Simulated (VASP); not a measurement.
# YPt3: cell size against the level of theory, part 3 of 3

Which functional gives the lattice of YPt3 as experiment finds it, and is a dearer one worth its cost? LASPH is on for some levels and off for others; the table marks which. The start is a cell from a database of measured crystal structures.

VASP 6.6.1, plane waves and PAW; the level of theory is named at each step.

Still holding for the runs below: This run has no spin polarisation. Its electron count is odd, so without a moment it is a metal by construction. The k-mesh is coarse for a metal.

So far. Step 3 (Relaxation with LDA): It ends at 16.48 Å³/atom, -2.2 % from the start, with -0.07 GPa left. The conventional cell has a = 4.039 Å. Step 4 (Relaxation with PBE): It ends at 17.50 Å³/atom, +3.9 % from the start, with -0.01 GPa left. The conventional cell has a = 4.121 Å.

## (5) Relaxation with r2SCAN (continued)

Level of this step: r2SCAN; plane waves and PAW (Y_sv, Pt) (VASP).

OUTCAR, selected parts (step 5):

```text
  Total       -0.0312790     -0.0312790     -0.0312790      0.0000000     -0.0000000      0.0000000
  in kB       -0.7273832     -0.7273832     -0.7273832      0.0000000     -0.0000000      0.0000000
  external PRESSURE =      -0.7273832 kB  Pullay stress =       0.0000000 kB

 POSITION                                       TOTAL-FORCE (eV/Angst)
 -----------------------------------------------------------------------------------
      0.00000      0.00000      0.00000        -0.000000     -0.000000      0.000000
      0.00000      2.04976      2.04976         0.000000      0.000000      0.000000
      2.04976      0.00000      2.04976        -0.000000      0.000000      0.000000
      2.04976      2.04976     -0.00000        -0.000000     -0.000000      0.000000
 -----------------------------------------------------------------------------------
    total drift:                                0.000000      0.000000     -0.000000

  FREE ENERGIE OF THE ION-ELECTRON SYSTEM (eV)
  ---------------------------------------------------
  free  energy   TOTEN  =      -179.0454692126 eV

  energy  without entropy=     -179.0124814740  energy(sigma->0) =     -179.02897534

[... 2 parts as in an earlier step ...]

[... 2 further parts left out ...]
[key lines of the parts left out:]
E-fermi :   8.3195
```

Relaxation path:

```tsv
step	energy less that of the first step (eV)	largest force (eV/Å)	pressure (GPa)	volume (Å³)
1	0.0000	0.0000	4.34	67.37
2	0.0512	0.0000	-7.15	71.92
3	-0.0199	0.0000	-0.07	68.90
```

```tsv
conventional cell, symmetrised	before	after	change
a (Å)	4.069	4.100	+0.8 %
b (Å)	4.069	4.100	+0.8 %
c (Å)	4.069	4.100	+0.8 %
volume (Å³/atom)	16.84	17.22	+2.3 %
```

Final coordinates:

```xyz
4
Lattice="4.0995 0.0000 0.0000 0.0000 4.0995 0.0000 0.0000 0.0000 4.0995" Properties=species:S:1:pos:R:3 pbc="T T T"
Y     0.0000    0.0000    0.0000
Pt    0.0000    2.0498    2.0498
Pt    2.0498    0.0000    2.0498
Pt    2.0498    2.0498    0.0000
```

It ends at 17.22 Å³/atom, +2.3 % from the start, with -0.07 GPa left. The conventional cell has a = 4.100 Å.

## (6) Relaxation with PBEsol + D3(BJ)

This step: PBEsol with D3(BJ); plane waves and PAW (Y_sv, Pt) (VASP 6.6.1).

A dispersion term adds the long-range attraction that semilocal functionals lack. D3 with Becke-Johnson damping keeps a finite attraction at short range.

The input, INCAR:

```
SYSTEM = YPt3
PREC = Accurate
ENCUT = 520
EDIFF = 1E-06
NELM = 100
ISMEAR = -1
SIGMA = 0.05
LREAL = .FALSE.
ALGO = Normal
GGA = PS
IVDW = 12
NBANDS = 26
LORBIT = 11
LWAVE = .FALSE.
LCHARG = .FALSE.
KPAR = 2
IBRION = 2
NSW = 60
ISIF = 3
EDIFFG = -0.01
```

The input, POSCAR:

```
YPt3
1.0
    4.0690000000      0.0000000000      0.0000000000
    0.0000000000      4.0690000000      0.0000000000
    0.0000000000      0.0000000000      4.0690000000
Y Pt
1 3
Direct
    0.0000000000      0.0000000000      0.0000000000
    0.0000000000      0.5000000000      0.5000000000
    0.5000000000      0.0000000000      0.5000000000
    0.5000000000      0.5000000000      0.0000000000
```

The input, KPOINTS:

```
Automatic mesh
0
Gamma
7 7 7
0 0 0
```

The projector-augmented-wave data sets are Y_sv and Pt (PBE family, release 64).

The run is started by

```console
mpirun -np 2 vasp_std
```

What it wrote:

```text
[banner, memory and clock lines left out]
running    2 mpi-ranks, on    1 nodes
[...]
[... a notice as in an earlier step ...]

 LDA part: xc-table for (Slater+PW92), standard interpolation
 POSCAR, INCAR and KPOINTS ok, starting setup
[...]
entering main loop
       N       E                     dE             d eps       ncg     rms          rms(c)
[... 15 cycles as in an earlier step ...]
   1 F= -.34419882E+02 E0= -.34402760E+02  d E =-.344199E+02
[... from here on, the cycles between the ionic steps are left out ...]
   2 F= -.34169273E+02 E0= -.34155746E+02  d E =0.250610E+00
   3 F= -.34486448E+02 E0= -.34470273E+02  d E =-.665656E-01
   4 F= -.34486490E+02 E0= -.34470335E+02  d E =-.666077E-01
[...]
reached required accuracy - stopping structural energy minimisation
```

The job ended after 49 s (2 MPI ranks of AMD EPYC 7R43, shared host; peak memory 0.36 GiB; 96 s of CPU time).

Parts of OUTCAR (step 6):

```text
 Edisp (eV)   -2.86285

 Edisp (eV)   -2.86522

  Total      -0.02366    -0.02366    -0.02366     0.00000     0.00000     0.00000
  in kB      -0.58527    -0.58527    -0.58527     0.00000     0.00000     0.00000
  external pressure =       -0.59 kB  Pullay stress =        0.00 kB

 POSITION                                       TOTAL-FORCE (eV/Angst)
 -----------------------------------------------------------------------------------
      0.00000      0.00000      0.00000        -0.000000     -0.000000      0.000000
      0.00000      2.00787      2.00787         0.000000      0.000000      0.000000
      2.00787      0.00000      2.00787        -0.000000      0.000000      0.000000
      2.00787      2.00787      0.00000        -0.000000     -0.000000      0.000000
 -----------------------------------------------------------------------------------
    total drift:                                0.000000      0.000000     -0.000000

  FREE ENERGIE OF THE ION-ELECTRON SYSTEM (eV)
  ---------------------------------------------------
  free  energy   TOTEN  =       -34.4864900286 eV

  energy  without entropy=      -34.4541791200  energy(sigma->0) =      -34.47033457

[... 2 parts as in an earlier step ...]

[... 2 further parts left out ...]
[key lines of the parts left out:]
E-fermi :   9.1050
```

Dispersion corrections of this kind ignore metallic screening and tend to overbind metals.

It ends at 16.19 Å³/atom, -3.9 % from the start, with -0.06 GPa left. The conventional cell has a = 4.016 Å. Against plain PBEsol, the dispersion term moves a by -1.1 %.

## (7) The cells as a table

This step: relaxed cells at several levels; plane waves and PAW (VASP 6.6.1).

No new run; the numbers come from the runs before.

Lengths are those of the conventional cell; cost is the wall time of each run, as given at its step, times its ranks, without the set-up around it; LASPH differs between rows, which moves results and costs too. Results by level, by row:

```tsv
level	volume (Å³/atom)	change from the start (%)	a (Å)	cost (core minutes)	LASPH
PBEsol	16.74	-0.6	4.061	1.37	off
LDA	16.48	-2.2	4.039	1.23	off
PBE	17.5	3.9	4.121	1.63	off
r2SCAN	17.22	2.3	4.1	7.07	on
PBEsol + D3(BJ)	16.19	-3.9	4.016	1.63	off
```

## (8) What came out

```yaml
volume_pbesol: 16.74 Å³/atom
volume_lda: 16.48 Å³/atom
volume_pbe: 17.50 Å³/atom
volume_r2scan: 17.22 Å³/atom
volume_pbesol_d3_bj: 16.19 Å³/atom
```

**Reading.** For YPt3 the levels give volumes between 16.19 Å³/atom (PBEsol + D3(BJ)) and 17.50 Å³/atom (PBE), a spread of 8.1 %, while the cost of the finished runs spans a factor of 5.7. Against the volume of the start, a cell from experiment, PBEsol comes nearest (-0.6 %) and PBE lies farthest (+3.9 %); thermal expansion is in that cell alone. Within 2 % of it: PBEsol. The costs hold the number of ionic steps as well as the price of the functional. Adding D3(BJ) to PBEsol changes the volume by -3.3 % (a by -1.1 %). Pairwise corrections of the D and TS kind ignore the screening in a metal, so they may overbind here. Within 0.02 Å all end in space group Pm-3m; the runs can't lower the symmetry of the start. The k-sampling is coarse for a metal, so the Fermi level, pressures and the shape of the cell carry errors. Spin-orbit coupling is left out. LASPH is on for some levels and off for others, so differences between them are not the functional's alone. Each is a single relaxation on the plane waves of the start cell, so larger changes of volume carry a basis-set error that was not tested here. Zero-point and thermal expansion are not included.

[Lines on the potential files, build, host, timing and source positions are cut from VASP's logs without a mark.]

[Logs are printed without paths, hosts, clocks, repeated set-up lines and the standing remarks that a program may print on its own settings, such as how far it seeks lower states.]

[Hosts, paths, dates, database ids (printed as entryN), source tags and the programs' standing remarks are cut or masked in the printed files.]

[A measured line is paired with the nearest computed mode of its activity, which favours agreement.]

[In band tables of VASP the shares of atoms and orbitals are scaled to a sum of 1 inside the atoms' spheres.]
